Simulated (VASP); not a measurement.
# Si (P6/mmm) in VASP: notebook

Runs on Si. Level: PBEsol. Tasks: single point.

Everything below comes from runs of VASP 6.6.1. Logs are shortened: lines on timing, memory, paths and dates and some standing lists are left out, and cuts for length are marked.

## 1. The cell of the first run

It takes space group P6/mmm (No. 191, hexagonal). The conventional cell has a = 2.699 Å, b = 2.699 Å, c = 2.466 Å, α = 90.00°, β = 90.00°, γ = 120.00°. Si (site symmetry 6/mmm) is surrounded by 8 Si at 2.47 to 2.70 Å.

This isn't the form of Si at room conditions, which is diamond.

## 2. Single point, PBEsol (strain +0.030 along x and y, +0.000 along z, atoms carried along)

Contents of INCAR:

```
  PREC = Accurate
  ENCUT = 520
  EDIFF = 1E-7
  ISMEAR = 0
  SIGMA = 0.15
  LREAL = F
  LASPH = T
  NELM = 100
  ALGO = Normal
  ISIF = 2
  LWAVE = F
  LCHARG = F
  GGA = PS
  NBANDS = 8
```

Contents of KPOINTS:

```
Automatic mesh
0
Gamma
  21 21 20
```

Contents of POSCAR:

```
Si
1.0
    2.6991590993      0.0000000000      0.0000000000
   -1.3495795497      2.3375403489      0.0000000000
    0.0000000000      0.0000000000      2.4663543900
Si
1
Direct
    0.0000000000      0.0000000000      0.0000000000
```

Potentials or basis: VASP PAW PBE potentials, release 64 (Si).

Started as:

```console
> cat potpaw_PBE.64/Si/POTCAR > POTCAR
> mpirun -np 1 vasp_std > vasp.out
```

OUTCAR:

```text
PREC = Accurate
   ENCUT = 520
   EDIFF = 1E-7
   ISMEAR = 0
   LREAL = F
   LASPH = T
   NELM = 100
   ISIF = 2
   GGA = PS

 ion  position               nearest neighbor table
   1  0.000  0.000  0.000-

  LATTYP: Found a hexagonal cell.
 ALAT       =     2.6991590993
 C/A-ratio  =     0.9137491712

  Lattice vectors:

 A1 = (   2.6991590993,   0.0000000000,   0.0000000000)
 A2 = (  -1.3495795497,   2.3375403489,   0.0000000000)
 A3 = (   0.0000000000,   0.0000000000,   2.4663543900)

Analysis of symmetry for initial positions (statically):
=====================================================================
 Subroutine PRICEL returns:
 Original cell was already a primitive cell.

 Routine SETGRP: Setting up the symmetry group for a
 hexagonal supercell.

 Subroutine GETGRP returns: Found 24 space group operations
 (whereof 24 operations were pure point group operations)
 out of a pool of 24 trial point group operations.

The static configuration has the point symmetry D_6h.

Analysis of symmetry for dynamics (positions and initial velocities):
=====================================================================
 Subroutine PRICEL returns:
 Original cell was already a primitive cell.

 Routine SETGRP: Setting up the symmetry group for a
 hexagonal supercell.

 Subroutine GETGRP returns: Found 24 space group operations
 (whereof 24 operations were pure point group operations)
 out of a pool of 24 trial point group operations.

The dynamic configuration has the point symmetry D_6h.

 Subroutine INISYM returns: Found 24 space group operations
 (whereof 24 operations are pure point group operations),
 and found     1 'primitive' translations

----------------------------------------------------------------------------------------

                                     Primitive cell

  volume of cell :      15.5612

  direct lattice vectors                    reciprocal lattice vectors
     2.699159099  0.000000000  0.000000000     0.370485756  0.213900051  0.000000000
    -1.349579550  2.337540349  0.000000000     0.000000000  0.427800102  0.000000000
     0.000000000  0.000000000  2.466354390     0.000000000  0.000000000  0.405456736

  length of vectors
     2.699159099  2.699159099  2.466354390     0.427800102  0.427800102  0.405456736

  position of ions in fractional coordinates (direct lattice)
     0.000000000  0.000000000  0.000000000

  ion indices of the primitive-cell ions
   primitive index   ion index
                 1           1

----------------------------------------------------------------------------------------

 KPOINTS: Automatic mesh

Automatic generation of k-mesh.
 Grid dimensions read from file:
 generate k-points for:   21   21   20

 Generating k-lattice:

  Cartesian coordinates                     Fractional coordinates (reciprocal lattice)
     0.017642179  0.010185717  0.000000000     0.047619048  0.000000000  0.000000000
     0.000000000  0.020371433  0.000000000     0.000000000  0.047619048  0.000000000
     0.000000000  0.000000000  0.020272837     0.000000000  0.000000000  0.050000000

  Length of vectors
     0.020371433  0.020371433  0.020272837

  Shift w.r.t. Gamma in fractional coordinates (k-lattice)
     0.000000000  0.000000000  0.000000000

 Subroutine IBZKPT returns following result:
 ===========================================

 Found    528 irreducible k-points:

 Following reciprocal coordinates:
            Coordinates               Weight
  0.000000  0.000000  0.000000      1.000000
  0.047619 -0.000000  0.000000      6.000000
  0.095238 -0.000000  0.000000      6.000000
  0.142857  0.000000  0.000000      6.000000
  0.190476 -0.000000  0.000000      6.000000
  0.238095  0.000000  0.000000      6.000000
[... 16 lines left out ...]
  0.142857  0.095238  0.000000     12.000000
  0.190476  0.095238  0.000000     12.000000
 [... further k-points ...]
   k-points           NKPTS =    528   k-points in BZ     NKDIM =    528   number of bands    NBANDS=      8
   number of dos      NEDOS =    301   number of ions     NIONS =      1
   total plane-waves  NPLWV =   7200
   dimension x,y,z NGX =    20 NGY =   20 NGZ =   18
   dimension x,y,z NGXF=    40 NGYF=   40 NGZF=   36
   ions per type =               1
   NGX,Y,Z   is equivalent  to a cutoff of  12.32, 12.32, 12.13 a.u.
   NGXF,Y,Z  is equivalent  to a cutoff of  24.64, 24.64, 24.27 a.u.
 SYSTEM =  unknown system
   PREC   = accura    normal or accurate (medium, high low for compatibility)
   ISTART =      0    job   : 0-new  1-cont  2-samecut
   ICHARG =      2    charge: 1-file 2-atom 10-const
   ISPIN  =      1    spin polarized calculation?
   LNONCOLLINEAR =      F non collinear calculations
   LSORBIT =      F    spin-orbit coupling
   LASPH  =      T    aspherical Exc in radial PAW
   ENCUT  =  520.0 eV  38.22 Ry    6.18 a.u.   5.02  5.02  4.59*2*pi/ulx,y,z
   NELM   =    100;   NELMIN=  2; NELMDL= -5     # of ELM steps
   EDIFF  = 0.1E-06   stopping-criterion for ELM
   LREAL  =      F    real-space projection
   EDIFFG = 0.1E-05   stopping-criterion for IOM
   NSW    =      0    number of steps for IOM
   IBRION =     -1    ionic relax: 0-MD 1-quasi-New 2-CG
   NFREE  =      0    steps in history (QN), initial steepest desc. (CG)
   ISIF   =      2    stress and relaxation
   ISYM   =      2    0-nonsym 1-usesym 2-fastsym
   POTIM  = 0.5000    time-step for ionic-motion
   TEBEG  =    0.0;   TEEND  =   0.0 temperature during run
   PSTRESS=    0.0 pullay stress
   NELECT =       4.0000    total number of electrons
   NUPDOWN=      -1.0000    fix difference up-down
   EMIN   =  10.00;   EMAX   =-10.00  energy-range for DOS
   EFERMI =   0.00;   METHOD = LEGACY
   ISMEAR =     0;   SIGMA  =   0.15  broadening in eV -4-tet -1-fermi 0-gaus
   EFERMI_NEDOS =   21; number of points for ismear=-14 and -15
   IALGO  =     38    algorithm
   IMIX   =      4    mixing-type and parameters
     AMIX     =   0.40;   BMIX     =  1.00
     AMIX_MAG =   1.60;   BMIX_MAG =  1.00
  volume/ion in A,a.u.               =      15.56       105.01
  Fermi-wavevector in a.u.,A,eV,Ry     =   1.040911  1.967037 14.741868  1.083497
  Thomas-Fermi vector in A             =   2.175509
   LORBIT       =      0    0 simple, 1 ext, 2 COOP (PROOUT), +10 PAW based schemes
   GGA     = PS    functional components
   LHFCALC =     F    Hartree Fock is set to
   AEXX    =    0.0000 exact exchange contribution
   IVDW    =     0    specifies the selected vdW correction
   LEPSILON=     F    determine dielectric tensor
   LRPA    =     F    only Hartree local field effects (RPA)
 non-spin polarized calculation
 Gauss-broadening in eV      SIGMA  =   0.15
  energy-cutoff  :      520.00
  volume of cell :       15.56
 maximum number of plane-waves:       435
 NGX is ok and might be reduce to    20
   NGX =  9   NGY =  9   NGZ =  9

 number of electron       4.0000000 magnetization

 Free energy of the ion-electron system (eV)
  ---------------------------------------------------
  ext. energy  EPLUGINS =         0.00000000
  ---------------------------------------------------
  free energy    TOTEN  =        -5.53585655 eV

  energy without entropy =       -5.53154883  energy(sigma->0) =       -5.53370269

 E-fermi :   8.9139     XC(G=0): -10.8978

 val. band max:        8.8966290339   @ k =   0.2381   0.2381   0.2500
 cond. band min:       8.9250728911   @ k =   0.3810   0.0476   0.4000
 fundamental gap:      0.0284438572
 Fermi energy:         8.9138790300

 k-point     1 :       0.0000    0.0000    0.0000
  band No.  band energies     occupation
      1      -4.7230      2.00000
      2      16.6304      0.00000
      3      17.3709      0.00000
      4      18.1024      0.00000
      5      18.1024      0.00000
      6      20.6335      0.00000
      7      20.6335      0.00000
      8      25.7725      0.00000

 k-point     2 :       0.0476   -0.0000    0.0000
  band No.  band energies     occupation
      1      -4.6632      2.00000
      2      16.1486      0.00000
      3      17.4206      0.00000
      4      17.7337      0.00000
      5      18.0311      0.00000
      6      20.5615      0.00000
      7      21.1072      0.00000
      8      26.4275      0.00000

 k-point     3 :       0.0952   -0.0000    0.0000
  band No.  band energies     occupation
      1      -4.4839      2.00000
      2      14.9373      0.00000
      3      17.0143      0.00000
      4      17.5696      0.00000
      5      17.7821      0.00000
      6      20.5498      0.00000
      7      22.1408      0.00000
      8      27.7035      0.00000

 k-point     4 :       0.1429    0.0000    0.0000
  band No.  band energies     occupation
      1      -4.1855      2.00000
      2      13.3685      0.00000
      3      16.2659      0.00000
      4      17.3898      0.00000
      5      17.8171      0.00000
      6      20.7351      0.00000
      7      23.4104      0.00000
      8      28.5270      0.00000

 k-point     5 :       0.1905   -0.0000    0.0000
  band No.  band energies     occupation
      1      -3.7689      2.00000
      2      11.6757      0.00000
      3      15.5763      0.00000
      4      16.9347      0.00000
      5      18.1617      0.00000
      6      21.0936      0.00000
      7      24.8243      0.00000
      8      29.3950      0.00000
[... 177 lines left out ...]
 k-point    22 :       0.0952    0.0952    0.0000
  band No.  band energies     occupation
      1      -4.0068      2.00000
      2      13.0515      0.00000
      3      14.4848      0.00000
      4      17.9651      0.00000
      5      18.6081      0.00000
      6      20.8760      0.00000
      7      23.3648      0.00000
      8      29.3990      0.00000

 k-point    23 :       0.1429    0.0952    0.0000
  band No.  band energies     occupation
      1      -3.5907      2.00000
      2      11.6690      0.00000
      3      13.4018      0.00000
      4      18.3087      0.00000
      5      18.7774      0.00000
      6      21.2157      0.00000
      7      24.2603      0.00000
      8      30.3862      0.00000

 k-point    24 :       0.1905    0.0952    0.0000
  band No.  band energies     occupation
      1      -3.0576      2.00000
      2      10.0722      0.00000
      3      12.6394      0.00000
      4      18.6916      0.00000
      5      18.7465      0.00000
      6      21.7062      0.00000
      7      25.4365      0.00000
      8      29.9457      0.00000

 [... further k-points ...]
[... 5 lines left out ...]
  --------------------------------------------------------------------------------------
  -------------------------------------------------------------------------------------
  Total       -0.6245422     -0.6245422     -0.2145296      0.0000000     -0.0000000      0.0000000
  in kB      -64.3027135    -64.3027135    -22.0879104      0.0000000     -0.0000000      0.0000000
  external PRESSURE =     -50.2311125 kB  Pullay stress =       0.0000000 kB

 VOLUME and BASIS-vectors are now :
 -----------------------------------------------------------------------------
  energy-cutoff  :      520.00
  volume of cell :       15.56
      direct lattice vectors                 reciprocal lattice vectors
     2.699159099  0.000000000  0.000000000     0.370485756  0.213900051  0.000000000
    -1.349579550  2.337540349  0.000000000     0.000000000  0.427800102  0.000000000
     0.000000000  0.000000000  2.466354390     0.000000000  0.000000000  0.405456736

 POSITION                                       TOTAL-FORCE (eV/Angst)
 -----------------------------------------------------------------------------------
      0.00000      0.00000      0.00000         0.000000      0.000000      0.000000
 -----------------------------------------------------------------------------------
    total drift:                                0.000000      0.000000     -0.000000

  FREE ENERGIE OF THE ION-ELECTRON SYSTEM (eV)
  ---------------------------------------------------
  free  energy   TOTEN  =        -5.5358565494 eV

  energy  without entropy=       -5.5315488342  energy(sigma->0) =       -5.53370269
```

Run time: 20 s. Hardware: 1 thread of AMD EPYC 9R45 (Zen 5), shared host; peak memory 0.13 GiB.

What came out:

- Free energy: -5.5359 eV
- Pressure: -5.0 GPa
- Band gap on the k mesh: none (metal or under the smearing width)

Levels at points of the mesh, in eV from the Fermi level:
| k point | band 1 | band 2 | band 3 | band 4 | band 5 | band 6 | band 7 |
| --- | --- | --- | --- | --- | --- | --- | --- |
| (0.00, 0.00, 0.00) | -13.64 | 7.72 | 8.46 | 9.19 | 9.19 | 11.72 | 11.72 |
| (0.00, 0.00, 0.50) | -8.64 | -6.84 | 12.81 | 12.81 | 14.64 | 14.64 | 15.60 |

Caveat: the PAW data sets were made with another functional, which shifts forces and pressure a little.

## 3. Single point, PBEsol (strain +0.015 along x and y, +0.030 along z, atoms carried along)

Contents of INCAR:

```
PREC = Accurate
ENCUT = 520
EDIFF = 1E-6
ISMEAR = 0
SIGMA = 0.15
LREAL = False
LASPH = True
NELM = 100
ALGO = Normal
ISIF = 2
LWAVE = False
LCHARG = False
GGA = PS
NBANDS = 8
```

Contents of KPOINTS:

```
regular mesh
0
Gamma
  21 21 20
```

Contents of POSCAR:

```
Si
1.0
    2.6598509571      0.0000000000      0.0000000000
   -1.3299254786      2.3034984991      0.0000000000
    0.0000000000      0.0000000000      2.5403450217
Si
1
Direct
    0.0000000000      0.0000000000      0.0000000000
```

Potentials or basis: VASP PAW PBE potentials, release 64 (Si).

Started as:

```console
> cat potpaw_PBE.64/Si/POTCAR > POTCAR
> mpirun -np 1 vasp_std > vasp.out
```

OUTCAR:

```text
PREC = Accurate
   ENCUT = 520
   EDIFF = 1E-6
   ISMEAR = 0
   LREAL = False
   LASPH = True
   NELM = 100
   ISIF = 2
   GGA = PS

 ion  position               nearest neighbor table
   1  0.000  0.000  0.000-

  LATTYP: Found a hexagonal cell.
 ALAT       =     2.6598509571
 C/A-ratio  =     0.9550704392

  Lattice vectors:

 A1 = (   2.6598509571,   0.0000000000,   0.0000000000)
 A2 = (  -1.3299254786,   2.3034984991,   0.0000000000)
 A3 = (   0.0000000000,   0.0000000000,   2.5403450217)

[... 435 lines left out ...]
  band No.  band energies     occupation
      1      -3.0179      2.00000
      2      10.4890      0.00000
      3      13.0340      0.00000
      4      17.4909      0.00000
      5      18.6586      0.00000
      6      21.8763      0.00000
      7      25.8473      0.00000
      8      29.2015      0.00000

 [... further k-points ...]
[... 5 lines left out ...]
  --------------------------------------------------------------------------------------
  -------------------------------------------------------------------------------------
  Total       -0.3612420     -0.3612420     -0.8581306      0.0000000      0.0000000      0.0000000
  in kB      -37.1852632    -37.1852632    -88.3336232      0.0000000      0.0000000      0.0000000
  external PRESSURE =     -54.2347165 kB  Pullay stress =       0.0000000 kB

 VOLUME and BASIS-vectors are now :
 -----------------------------------------------------------------------------
  energy-cutoff  :      520.00
  volume of cell :       15.56
      direct lattice vectors                 reciprocal lattice vectors
     2.659850957  0.000000000  0.000000000     0.375960915  0.217061136  0.000000000
    -1.329925479  2.303498499  0.000000000     0.000000000  0.434122271  0.000000000
     0.000000000  0.000000000  2.540345022     0.000000000  0.000000000  0.393647316

 POSITION                                       TOTAL-FORCE (eV/Angst)
 -----------------------------------------------------------------------------------
      0.00000      0.00000      0.00000         0.000000      0.000000      0.000000
 -----------------------------------------------------------------------------------
    total drift:                               -0.000000     -0.000000      0.000000

  FREE ENERGIE OF THE ION-ELECTRON SYSTEM (eV)
  ---------------------------------------------------
  free  energy   TOTEN  =        -5.5339245330 eV

  energy  without entropy=       -5.5289339328  energy(sigma->0) =       -5.53142923
```

OSZICAR:

```text
N       E                     dE             d eps       ncg     rms          rms(c)
DAV:   1    -0.267366716354E+01   -0.26737E+01   -0.17651E+03  8896   0.378E+02
DAV:   2    -0.552809524031E+01   -0.28544E+01   -0.27184E+01 12240   0.309E+01
DAV:   3    -0.554818715809E+01   -0.20092E-01   -0.20072E-01  9904   0.271E+00
DAV:   4    -0.554821128703E+01   -0.24129E-04   -0.24129E-04 13544   0.100E-01
DAV:   5    -0.554821129776E+01   -0.10731E-07   -0.10341E-07 10000   0.110E-03    0.279E+00
DAV:   6    -0.553933991636E+01    0.88714E-02   -0.24491E-03  9680   0.212E-01    0.156E+00
DAV:   7    -0.553396452525E+01    0.53754E-02   -0.48666E-03  9384   0.306E-01    0.142E-01
DAV:   8    -0.553392472722E+01    0.39798E-04   -0.71549E-05 12176   0.507E-02    0.941E-03
DAV:   9    -0.553392453300E+01    0.19422E-06   -0.23807E-06 10800   0.119E-02
   1 F= -.55339245E+01 E0= -.55314292E+01  d E =-.499060E-02
```

stdout:

```text
POSCAR found type information on POSCAR Si
 POSCAR found :  1 types and       1 ions
 scaLAPACK will be used
 -----------------------------------------------------------------------------
|                                                                             |
|                                                                             |
|     You enforced a specific xc type in the INCAR file but a different       |
|     I HOPE YOU KNOW WHAT YOU ARE DOING!                                     |
|                                                                             |
 -----------------------------------------------------------------------------

 LDA part: xc-table for (Slater+PW92), standard interpolation
 POSCAR, INCAR and KPOINTS ok, starting setup
 FFT: planning ... GRIDC
 FFT: planning ... GRID_SOFT
 FFT: planning ... GRID
 WAVECAR not read
 entering main loop
```

Run time: 19 s. Hardware: 1 thread of AMD EPYC 9R45 (Zen 5), shared host; peak memory 0.13 GiB.

What came out:

| Property | Result |
| --- | --- |
| Free energy | -5.5339 eV |
| Pressure | -5.4 GPa |
| Band gap on the k mesh | none (metal or under the smearing width) |

Caveat: the PAW data sets were made with another functional, which shifts forces and pressure a little.

## 4. Single point, PBEsol (strain +0.030 along x and y, +0.015 along z, atoms carried along)

Contents of INCAR:

```
PREC     = Accurate       # precision mode
ENCUT    = 520            # plane-wave cutoff, eV
EDIFF    = 1E-6           # SCF threshold, eV
ISMEAR   = 0              # smearing method
SIGMA    = 0.15           # smearing width, eV
LREAL    = False          # projectors in reciprocal space
LASPH    = True           # aspherical terms in the spheres
NELM     = 100            # most SCF steps
ALGO     = Normal         # electronic algorithm
ISIF     = 2              # what is computed and relaxed
LWAVE    = False          # write WAVECAR
LCHARG   = True           # write CHGCAR
GGA      = PS             # functional
LELF     = True           # ELF
LVHAR    = True         
NBANDS   = 8              # bands
```

Contents of KPOINTS:

```
Automatic mesh
0
Gamma
  21 21 20
```

Contents of POSCAR:

```
Si
1.0
    2.6991590993      0.0000000000      0.0000000000
   -1.3495795497      2.3375403489      0.0000000000
    0.0000000000      0.0000000000      2.5033497058
Si
1
Direct
    0.0000000000      0.0000000000      0.0000000000
```

Started as:

```console
> cat potpaw_PBE.64/Si/POTCAR > POTCAR
> mpirun -np 1 vasp_std > vasp.out
```

Wall time 21 s (1 thread of AMD EPYC 9R45 (Zen 5), shared host); peak memory 0.13 GiB.

The run converged. Its results:

| Property | Result |
| --- | --- |
| Free energy | -5.5297 eV |
| Pressure | -6.5 GPa |
| Band gap on the k mesh | none (metal or under the smearing width) |

Stress tensor (GPa, compression positive):
```
-6.67  0.00  0.00
 0.00 -6.67  0.00
 0.00  0.00 -6.14
```

Levels at points of the mesh, in eV from the Fermi level:
| k point | band 1 | band 2 | band 3 | band 4 | band 5 | band 6 | band 7 |
| --- | --- | --- | --- | --- | --- | --- | --- |
| (0.00, 0.00, 0.00) | -13.50 | 7.59 | 7.91 | 9.32 | 9.32 | 11.83 | 11.83 |
| (0.00, 0.00, 0.50) | -8.77 | -6.75 | 12.71 | 12.71 | 14.57 | 14.57 | 15.76 |

Caveat: the PAW data sets were made with another functional, which shifts forces and pressure a little.

(Part 1 of 2 ends here.)
